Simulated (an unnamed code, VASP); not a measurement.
## Cross-check of Al32O47 (V_O) between VASP and the unnamed code

One calculation is typed for both programs; each brings its own data sets. How far apart do they land? Of the first pair: The structure shown is the start of the unnamed-code relaxation below; VASP solves that cell, so the two are compared at the walk's first step.

Main program and level: unnamed code; plane waves, with VASP 6.6.1 beside it; HSE06.

## (1) The starting structure

The cell holds 79 atoms: 32 Al and 47 O. Cell: a = 10.278 Å, b = 10.278 Å, c = 10.278 Å, α = 55.3°, β = 55.3°, γ = 55.3°. It derives from Al2O3 (Al2O3 (R-3c)). Nearest the centre at fractional (0.625, 0.278, 0.472): Al2 at 1.75 Å, Al17 at 1.76 Å, Al23 at 1.97 Å, Al24 at 1.98 Å, O40 at 2.51 Å, O79 at 2.51 Å, O42 at 2.63 Å, O65 at 2.64 Å. The cell carries charge −1.

As a file:

```cif
data_structure
_symmetry_space_group_name_H-M 'P 1'
_symmetry_Int_Tables_number 1
_cell_length_a 10.2781
_cell_length_b 10.2781
_cell_length_c 10.2781
_cell_angle_alpha 55.345
_cell_angle_beta 55.345
_cell_angle_gamma 55.345
_cell_volume 684.72
loop_
_atom_site_label
_atom_site_type_symbol
_atom_site_fract_x
_atom_site_fract_y
_atom_site_fract_z
_atom_site_occupancy
Al1 Al 0.32432 0.32522 0.32479 1
Al2 Al 0.43873 0.41834 0.42800 1
Al3 Al 0.07413 0.07456 0.07396 1
Al4 Al 0.17344 0.17859 0.17741 1
Al5 Al 0.32410 0.32479 0.82429 1
Al6 Al 0.42612 0.42661 0.92682 1
Al7 Al 0.07538 0.07372 0.57401 1
Al8 Al 0.17554 0.17643 0.67674 1
Al9 Al 0.32456 0.82447 0.32365 1
Al10 Al 0.42661 0.92683 0.42588 1
Al11 Al 0.07394 0.57369 0.07473 1
Al12 Al 0.17699 0.67571 0.17675 1
Al13 Al 0.32431 0.82392 0.82419 1
Al14 Al 0.42636 0.92656 0.92592 1
Al15 Al 0.07750 0.57303 0.57185 1
Al16 Al 0.17679 0.67649 0.67588 1
Al17 Al 0.81225 0.32247 0.33206 1
Al18 Al 0.92660 0.42567 0.42523 1
Al19 Al 0.57369 0.07457 0.07413 1
Al20 Al 0.67672 0.17619 0.17585 1
Al21 Al 0.82431 0.32456 0.82361 1
Al22 Al 0.92637 0.42679 0.92596 1
Al23 Al 0.57352 0.07419 0.57383 1
Al24 Al 0.67739 0.17663 0.67623 1
Al25 Al 0.82480 0.82362 0.32383 1
Al26 Al 0.92683 0.92615 0.42565 1
Al27 Al 0.57406 0.57432 0.07413 1
Al28 Al 0.67687 0.67633 0.17612 1
Al29 Al 0.82456 0.82454 0.82387 1
Al30 Al 0.92662 0.92625 0.92652 1
Al31 Al 0.57419 0.57460 0.57425 1
Al32 Al 0.67724 0.67630 0.67588 1
O33 O 0.22237 0.02822 0.37486 1
O34 O 0.47250 0.12572 0.27767 1
O35 O 0.02626 0.37618 0.22300 1
O36 O 0.37473 0.22266 0.02784 1
O37 O 0.12546 0.27817 0.47227 1
O38 O 0.27838 0.47240 0.12518 1
O39 O 0.22308 0.02842 0.87500 1
O40 O 0.47365 0.12688 0.77569 1
O41 O 0.02855 0.37558 0.72223 1
O42 O 0.37509 0.22068 0.52848 1
O43 O 0.12509 0.27860 0.97220 1
O44 O 0.27990 0.47175 0.62476 1
O45 O 0.22467 0.52744 0.37426 1
O46 O 0.47351 0.62526 0.27754 1
O47 O 0.02852 0.87539 0.22205 1
O48 O 0.37552 0.72281 0.02790 1
O49 O 0.12584 0.77824 0.47184 1
O50 O 0.27784 0.97329 0.12476 1
O51 O 0.22241 0.52840 0.87505 1
O52 O 0.47271 0.62517 0.77809 1
O53 O 0.02785 0.87545 0.72201 1
O54 O 0.37546 0.72264 0.52775 1
O55 O 0.12546 0.77810 0.97235 1
O56 O 0.27815 0.97174 0.62547 1
O57 O 0.72282 0.02904 0.37484 1
O58 O 0.97103 0.12567 0.27869 1
O59 O 0.52952 0.37489 0.22099 1
O60 O 0.87546 0.22269 0.02781 1
O61 O 0.77743 0.47291 0.12517 1
O62 O 0.72229 0.02802 0.87522 1
O63 O 0.97277 0.12497 0.77871 1
O64 O 0.52810 0.37561 0.72140 1
O65 O 0.87583 0.22197 0.52975 1
O66 O 0.62559 0.27809 0.97160 1
O67 O 0.77842 0.47277 0.62473 1
O68 O 0.72141 0.52947 0.37554 1
O69 O 0.97255 0.62526 0.27804 1
O70 O 0.52815 0.87553 0.22194 1
O71 O 0.87541 0.72255 0.02762 1
O72 O 0.62533 0.77885 0.47236 1
O73 O 0.77821 0.97235 0.12526 1
O74 O 0.72276 0.52850 0.87492 1
O75 O 0.97309 0.62569 0.77714 1
O76 O 0.52863 0.87521 0.72243 1
O77 O 0.87620 0.72260 0.52778 1
O78 O 0.62546 0.77901 0.97144 1
O79 O 0.77726 0.97478 0.62354 1
```

## (2) the unnamed code: relaxation, HSE06

The unnamed code runs on its PAW soft_1 files.

The two programs are compared at the cell with which this relaxation starts, whose forces are those of its first step.

File input.yaml:

```yaml
crystal:
  checkpoint: "../qm1_M1.relax.run"
  host: checkpoint
total_charge: -1
basis:
  ecutwfc: 420
  xc_grid: 2
hamiltonian:
  xc: hse06
  pseudopotentials: { kind: paw, paw: { folder: soft_1 } }
kpoints:
  mp_grid: { grid: [1, 1, 1] }
magnetization:
  spin_polarized: true
  initial_magnetization: 1
  spin_locking: { lock_magnetization: hard }
scf:
  occupations: { method: fixed }
  max_iter: 80
output:
  forces: true
  charged_corrections:
    epsilon: [3.29, 3.29, 3.26]
    static_epsilon: [9.66, 9.66, 11.75]
    defect_position: [0.625, 0.277916, 0.472084]
relax:
  f_tol: 0.03
  max_steps: 40
  escape_saddle: false
checkpoint:
  read: "../qm1_M1.relax.run"
  write: "../qm1_M1.hrelax.run"
  compress: false
  write_wavefunctions: true
  write_every: 100000
```

Started as:

```sh
dft run input.yaml --threads 8 --pin off --max-ram 18841MiB --backend cpu --events-out ev --progress --plain --runs-dir out
```

Numbers of over 12 decimals in the logs are rounded to 6 here.

The log of the run:

```text
Warning: checkpoint.read: hamiltonian.xc differs: saved pbesol, current hse06; the SCF iterates under this deck's functional from the saved state
crystal.checkpoint: the structure is that of <dir>, a `relax` run, at its step 5: its result, under pbesol at a charge of -1 e; 79 atoms read, 0 with a starting moment; this deck's functional is hse06; crystal.structure_sha256 for this input is
exact exchange: scf.exx.singularity resolves to wigner_seitz, which cuts the screened interaction at the faces of the exchange supercell's Wigner-Seitz cell, so that each pair interacts once, at the shortest of its separations (the periodic images that this leaves out come, for a point-like exchange hole, to about 0.017 eV on a filled level). The cut falls within the interaction's reach, and what an exchange supercel [...]
Engine: dft, aarch64-unknown-linux-gnu
Pseudopotentials: kind: paw
Pseudopotential: Al, paw, valence charge 3, recommended cutoff 420 eV (normal), soft_1/Al.paw
Pseudopotential: O, paw, valence charge 6, recommended cutoff 420 eV (normal), soft_1/O.paw
Functional definition: HSE06
  parameter a = 0.25
  parameter omega = 0.11/bohr
  exchange = pbe_x - a*pbe_x_sr(omega) + a*exact_x_sr(omega)
  correlation = pbe_c
davidson cushion auto → on  (no smearing: the cushion is to keep the highest requested band from converging to the state above it; pin scf.eigensolver.cushion to override)
Crystal: 79 atoms, lattice volume = 684.717 Å³
Basis set: ecut = 420 eV, 13355 PW (Γ), exchange–correlation on 144×144×144 points (8 copies of the dense FFT grid, shifted against one another)
Bands: 269, of which v1, the nominal top of the filled ones, is band 190 counted from 1 (189 counted from 0)
Symmetry: 1 space group operations
Space group: P1 (ITA 1), of the structure as read, at distance tolerance 8.8e-5 Å
Magnetic group: BNS 1.1 (UNI 1), of the structure as read, at distance tolerance 8.8e-5 Å
k-points: 1
Non-local potential: Al, projectors of the file, l = 0: 2, l = 1: 2, l = 2: 1
Non-local potential: O, projectors of the file, l = 0: 2, l = 1: 2, l = 2: 1
PAW form: soft (Blöchl's): semilocal exchange-correlation on the pseudo side does not see the compensation charge
PAW frozen core: Al, regenerated for the run's functional, and the local potential with it (the file was generated under x = pbe(κ = 0.804, μ = 0.219515), c = pbe(β = 0.066725))
PAW frozen core: O, regenerated for the run's functional, and the local potential with it (the file was generated under x = pbe(κ = 0.804, μ = 0.219515), c = pbe(β = 0.066725))
PAW one-centre angular grid: Al, 110 points (default); XC on 64 Gauss nodes
PAW one-centre angular grid: O, 110 points (default); XC on 96 Gauss nodes
Initial density: read from a saved state, or passed on in memory by an earlier SCF of this step, an earlier step, the calling program or the single point that the run made first
Starting moments: Σ|m| = 1 μB on 79 of 79 sites; this step starts from the density that it was given
Initial wavefunctions: pseudopotential atomic-orbital guess
Functional: x = pbe(κ = 0.804, μ = 0.219515), c = pbe(β = 0.066725), warm-up for x = pbe(κ = 0.804, μ = 0.219515) + 0.25 (exact − pbe) at short range (hse, ω = 0.207870 Å⁻¹), c = pbe(β = 0.066725); HSE06 as pw.x's `hse` composes it (authors' and Libxc's form: `xc: wpbeh`)
iter 1 solved again at ethr=3.49e-4 eV; its pass at ethr=1.00e-1 eV (dr2=1.32e0 eV) is discarded
SCF iter   1: F=—  HF=-43971.571858 eV  |F-HF|=—  |Δ(HF+E_count)|=         —  Δρ=8.08e-3 (↑8.08e-3 ↓7.94e-3)  dr2=1.34e0  dr2_m=2.97e-3  M=1.000 μB ∫|m|=1.037 μB  β_m=0.30  ethr=3.49e-4  ⟨swp⟩=10.0  Hψ=4166  notcnv=0
preconditioner: auto → none  [insulator: Δε(μ)=0.641 eV  Ē_g=17.425 eV  n_scr=174 (ndim 8)  ℏωp=27.6 eV  f_vac=0.000]
iter 2 solved again at ethr=1.87e-5 eV; its pass at ethr=3.49e-4 eV (dr2=7.09e-2 eV) is discarded
[...]
guard bands above this table: 25 of the run's 269 bands. The solve was not asked for them (output.publish_guard_bands: true or output.eigenvalues: true publishes all)
--- Relaxed structure (4 steps of the walk, 4 accepted, 0 SCFs on fresh bases) ---
  F+E_penalty+E_count = -43981.91446732 eV   max|allowed force component| = 3.791e-3 eV/Å
  atoms:
    - { symbol: Al, position: [0.324452, 0.325399, 0.324389] }
    - { symbol: Al, position: [0.436772, 0.420187, 0.427142] }
    - { symbol: Al, position: [0.074136, 0.074705, 0.073896] }
    - { symbol: Al, position: [0.173816, 0.178406, 0.177089] }
    - { symbol: O, position: [0.221625, 0.028791, 0.375174] }
    - { symbol: O, position: [0.472120, 0.125899, 0.278137] }
    - { symbol: O, position: [0.026966, 0.376068, 0.223065] }
    - { symbol: O, position: [0.375061, 0.222541, 0.027629] }
    - { symbol: O, position: [0.125462, 0.277557, 0.472885] }
    - { symbol: O, position: [0.278821, 0.472207, 0.125098] }
    - { symbol: Al, position: [0.324076, 0.324808, 0.824046] }
    - { symbol: Al, position: [0.426144, 0.426341, 0.926538] }
    - { symbol: Al, position: [0.074412, 0.074298, 0.574137] }
    - { symbol: Al, position: [0.176514, 0.176305, 0.676145] }
    - { symbol: O, position: [0.223096, 0.028666, 0.874724] }
    - { symbol: O, position: [0.473749, 0.126526, 0.775572] }
    - { symbol: O, position: [0.029300, 0.375268, 0.721652] }
    - { symbol: O, position: [0.377094, 0.221592, 0.527631] }
    - { symbol: O, position: [0.125146, 0.278732, 0.972056] }
    - { symbol: O, position: [0.280394, 0.471567, 0.624324] }
    - { symbol: Al, position: [0.324402, 0.824658, 0.323824] }
    - { symbol: Al, position: [0.426363, 0.926814, 0.426030] }
    - { symbol: Al, position: [0.074214, 0.573798, 0.074532] }
    - { symbol: Al, position: [0.176711, 0.675910, 0.176644] }
    - { symbol: O, position: [0.223958, 0.527377, 0.374374] }
    - { symbol: O, position: [0.473123, 0.625423, 0.277675] }
    - { symbol: O, position: [0.028186, 0.875632, 0.222109] }
    - { symbol: O, position: [0.375609, 0.722306, 0.028143] }
    - { symbol: O, position: [0.125780, 0.778386, 0.471710] }
    - { symbol: O, position: [0.277868, 0.973045, 0.124912] }
    - { symbol: Al, position: [0.324456, 0.823683, 0.824187] }
    - { symbol: Al, position: [0.426052, 0.926112, 0.926435] }
    - { symbol: Al, position: [0.077112, 0.573352, 0.572035] }
    - { symbol: Al, position: [0.176788, 0.676546, 0.675738] }
    - { symbol: O, position: [0.222739, 0.528333, 0.874811] }
    - { symbol: O, position: [0.472761, 0.624785, 0.777974] }
    - { symbol: O, position: [0.027829, 0.875719, 0.721776] }
    - { symbol: O, position: [0.375451, 0.722647, 0.528001] }
    - { symbol: O, position: [0.125463, 0.778274, 0.972168] }
    - { symbol: O, position: [0.278656, 0.972278, 0.625229] }
    - { symbol: Al, position: [0.814161, 0.323302, 0.330250] }
    - { symbol: Al, position: [0.926473, 0.426055, 0.425045] }
    - { symbol: Al, position: [0.573546, 0.074633, 0.074640] }
    - { symbol: Al, position: [0.676656, 0.176308, 0.175824] }
[...]
- { symbol: Al, position: [0.824562, 0.324412, 0.823630] }
    - { symbol: Al, position: [0.926524, 0.426619, 0.925783] }
    - { symbol: Al, position: [0.574152, 0.072176, 0.575316] }
    - { symbol: Al, position: [0.676773, 0.175127, 0.678265] }
[...]
- { symbol: Al, position: [0.824781, 0.823905, 0.324101] }
    - { symbol: Al, position: [0.926849, 0.926396, 0.425634] }
    - { symbol: Al, position: [0.574472, 0.574348, 0.073958] }
    - { symbol: Al, position: [0.676453, 0.676485, 0.176095] }
[...]
- { symbol: O, position: [0.625700, 0.778798, 0.471806] }
    - { symbol: O, position: [0.778164, 0.972468, 0.125657] }
    - { symbol: Al, position: [0.824873, 0.824008, 0.824330] }
    - { symbol: Al, position: [0.926469, 0.926255, 0.926760] }
    - { symbol: Al, position: [0.574269, 0.574620, 0.574134] }
    - { symbol: Al, position: [0.677380, 0.675803, 0.675810] }
    - { symbol: O, position: [0.722781, 0.528423, 0.874824] }
    - { symbol: O, position: [0.973058, 0.625530, 0.777397] }
    - { symbol: O, position: [0.528774, 0.874581, 0.722475] }
    - { symbol: O, position: [0.875865, 0.722813, 0.527902] }
    - { symbol: O, position: [0.625463, 0.779132, 0.971311] }
    - { symbol: O, position: [0.777175, 0.974871, 0.623916] }
```

Run time: 3.8 min. Hardware: 8 threads of Arm Neoverse V2, shared host; peak memory 2.3 GiB.

## (3) VASP: single point, HSE06, start cell, pair 1

The same cell, functional and mesh now go to VASP, with its own data sets.

Lines of VASP's logs that name or quote its potential files are left out.

The run reads the wave functions of an earlier VASP run, which isn't shown here.

File INCAR:

```
SYSTEM = Al32O47
PREC = Accurate
ENCUT = 520
EDIFF = 1E-06
NELM = 100
ISMEAR = 0
SIGMA = 0.01
LREAL = Auto
ALGO = Normal
LHFCALC = .TRUE.
AEXX = 0.25
GGA = PE
HFSCREEN = 0.208
LASPH = .TRUE.
NELECT = 379
NBANDS = 244
ISPIN = 2
MAGMOM = 0 0 0 0 0 0 0 0 0 0.01 0.01 0.01 0.01 0 0 0 0 0 0.01 0 0.01 0 0 0 0 0 0 0 0 0.01 0 0.01 0.01 0.01 0.01 0.01 0 0.01 0.01 0.01 0.01 0 0.01 0 0.01 0 0.01 0.01 0.01 0 0.01 0.01 0.01 0.01 0.01 0.01 0 0 0.01 0.01 0 0.01 0.01 0 0 0.01 0.01 0.01 0.01 0.01 0.01 0.01 0.01 0.01 0 0.01 0.01 0 0.01
PRECFOCK = Fast
LORBIT = 11
LWAVE = .FALSE.
LCHARG = .FALSE.
ISIF = 2
NUPDOWN = 1
```

File POSCAR:

```
Al32O47
1.0
    4.7733053271      2.7558691155      8.6752450701
   -4.7733053271      2.7558691155      8.6752450701
    0.0000000000     -5.5117382311      8.6752450701
Al O
32 47
Direct
    0.3243212835      0.3252152133      0.3247880244
    0.4387311405      0.4183360488      0.4280003690
    0.0741286970      0.0745638252      0.0739596317
    0.1734362322      0.1785901032      0.1774100047
    0.3241005994      0.3247875448      0.8242898348
    0.4261177802      0.4266142914      0.9268237652
    0.0753753487      0.0737175875      0.5740141287
    0.1755420865      0.1764257509      0.6767364734
    0.3245626050      0.8244721722      0.3236538784
    0.4266144279      0.9268330053      0.4258827039
    0.0739380991      0.5736943134      0.0747265467
    0.1769917762      0.6757126492      0.1767536392
    0.3243050271      0.8239238105      0.8241897929
    0.4263612985      0.9265589260      0.9259162625
    0.0775033587      0.5730272856      0.5718454286
    0.1767928478      0.6764878886      0.6758769869
    0.8122468372      0.3224692429      0.3320605812
    0.9266010431      0.4256718470      0.4252259442
    0.5736946793      0.0745680078      0.0741323519
    0.6767231960      0.1761918375      0.1758516385
    0.8243075164      0.3245569586      0.8236135198
    0.9263650757      0.4267942675      0.9259607094
    0.5735224146      0.0741856162      0.5738263367
    0.6773869823      0.1766333460      0.6762315427
    0.8248022719      0.8236227957      0.3238266511
    0.9268265519      0.9261467295      0.4256522606
    0.5740570178      0.5743174243      0.0741302727
    0.6768694942      0.6763271027      0.1761204302
    0.8245563741      0.8245381477      0.8238734263
    0.9266178982      0.9262523235      0.9265151219
    0.5741947327      0.5745982267      0.5742549636
    0.6772362152      0.6763028997      0.6758770985
    0.2223682976      0.0282204406      0.3748613736
    0.4725008873      0.1257166599      0.2776712534
    0.0262567780      0.3761807585      0.2229957459
    0.3747252039      0.2226622307      0.0278377845
    0.1254584076      0.2781718734      0.4722711994
    0.2783792809      0.4724016483      0.1251846416
    0.2230794932      0.0284215075      0.8750046969
    0.4736541826      0.1268848296      0.7756875847
    0.0285520106      0.3755798847      0.7222267172
    0.3750893957      0.2206785736      0.5284803858
    0.1250865370      0.2786023818      0.9722001661
    0.2798995921      0.4717479942      0.6247641351
    0.2246734822      0.5274425072      0.3742591067
    0.4735116247      0.6252576268      0.2775408013
    0.0285192968      0.8753878130      0.2220458657
    0.3755168969      0.7228070630      0.0278957515
    0.1258416896      0.7782399308      0.4718367431
    0.2778351126      0.9732913578      0.1247604242
    0.2224051568      0.5283981533      0.8750534681
    0.4727126396      0.6251736598      0.7780900988
    0.0278466203      0.8754460766      0.7220095148
    0.3754630687      0.7226378012      0.5277515280
    0.1254636474      0.7780956888      0.9723484760
    0.2781474710      0.9717379231      0.6254746526
    0.7228214130      0.0290413648      0.3748402630
    0.9710319213      0.1256747268      0.2786888484
    0.5295239385      0.3748935620      0.2209943952
    0.8754605818      0.2226885954      0.0278081787
    0.7774267194      0.4729117344      0.1251706993
    0.7222871961      0.0280229970      0.8752174878
    0.9727704446      0.1249686128      0.7787059155
    0.5280981910      0.3756061650      0.7213950949
    0.8758250407      0.2219709949      0.5297548735
    0.6255892411      0.2780858055      0.9715962418
    0.7784222204      0.4727746869      0.6247283107
    0.7214070896      0.5294690222      0.3755415728
    0.9725485576      0.6252615340      0.2780352440
    0.5281542258      0.8755254678      0.2219369761
    0.8754137205      0.7225546532      0.0276206311
    0.6253278276      0.7788505859      0.4723587757
    0.7782095812      0.9723547147      0.1252646713
    0.7227636248      0.5285049431      0.8749249691
    0.9730906177      0.6256894174      0.7771400494
    0.5286344733      0.8752100403      0.7224299433
    0.8762038814      0.7226036087      0.5277772750
    0.6254613708      0.7790057074      0.9714379058
    0.7772633182      0.9747767676      0.6235405270
```

File KPOINTS:

```
Automatic mesh
0
Gamma
1 1 1
0 0 0
```

The projector-augmented-wave data sets are Al and O (PBE family, release 64).

Started as:

```sh
export OMP_NUM_THREADS=3
mpirun -np 1 vasp_gam
```

The log of the run:

```text
[banner, memory and clock lines left out]
running    1 mpi-ranks, on    1 nodes
[...]
Offloading initialized ...    1 GPUs detected
[...]
LDA part: xc-table for (Slater+PW92), standard interpolation
 found WAVECAR, reading the header
 POSCAR, INCAR and KPOINTS ok, starting setup
[...]
reading WAVECAR
 the WAVECAR file was read successfully
 initial charge from wavefunction
 entering main loop
       N       E                     dE             d eps       ncg     rms          rms(c)
DAV:   1    -0.695252626385E+03   -0.69525E+03   -0.17360E+01  1184   0.872E+00    0.381E+01
DAV:   2    -0.695382332411E+03   -0.12971E+00   -0.55587E-01  1208   0.162E+00    0.293E+01
DAV:   3    -0.695352910988E+03    0.29421E-01   -0.28236E-02  1120   0.344E-01    0.189E+01
DAV:   4    -0.695343818191E+03    0.90928E-02   -0.53944E-03  1104   0.155E-01    0.114E+01
[...]
DAV:  10    -0.695339147951E+03    0.90983E-05   -0.48401E-06  1016   0.578E-03    0.438E-01
DAV:  11    -0.695339146025E+03    0.19258E-05   -0.17668E-06   744   0.381E-03    0.255E-01
DAV:  12    -0.695339146170E+03   -0.14472E-06   -0.78291E-07   648   0.256E-03
   1 F= -.69533915E+03 E0= -.69533915E+03  d E =-.316981E-21  mag=     1.0000
```

Hardware: 1 × NVIDIA H100 80GB HBM3 (shared with other runs) with 1 MPI rank × 3 threads of AMD EPYC 7R13 (Zen 3), shared host.

From OUTCAR (step 3):

```text
  FREE ENERGIE OF THE ION-ELECTRON SYSTEM (eV)
  ---------------------------------------------------
  free  energy   TOTEN  =      -695.3391461697 eV

  energy  without entropy=     -695.3391461697  energy(sigma->0) =     -695.33914617

 magnetization (x)
# of ion       s       p       d       tot
------------------------------------------
    1        0.009   0.000   0.000   0.009
    2        0.001   0.004   0.000   0.005
    3        0.010   0.000   0.000   0.010
    4        0.009   0.000   0.000   0.010
    5        0.010   0.000   0.000   0.011
    6        0.009   0.000   0.000   0.009
    7        0.008   0.000   0.000   0.009
    8        0.008   0.000   0.000   0.009
    9        0.008   0.000   0.000   0.009
   10        0.011   0.000   0.000   0.011
   11        0.011   0.000   0.000   0.011
   12        0.011   0.000   0.000   0.011
   13        0.011   0.000   0.000   0.011
[...]
--------------------------------------------------
tot          0.584  -0.032   0.000   0.552
```

The run ends at a pressure of 2.26 GPa, with forces up to 0.46 eV/Å.

(Part 1 of 2 ends here.)

[Lines on the potential files, build, host, timing and source positions are cut from VASP's logs without a mark.]

[Logs are printed without paths, hosts, clocks, repeated set-up lines and the standing remarks that a program may print on its own settings, such as how far it seeks lower states.]

[Hosts, paths, dates, database ids (printed as entryN), source tags and the programs' standing remarks are cut or masked in the printed files.]

[VASP runs that did not converge can be left out without a line of their own.]
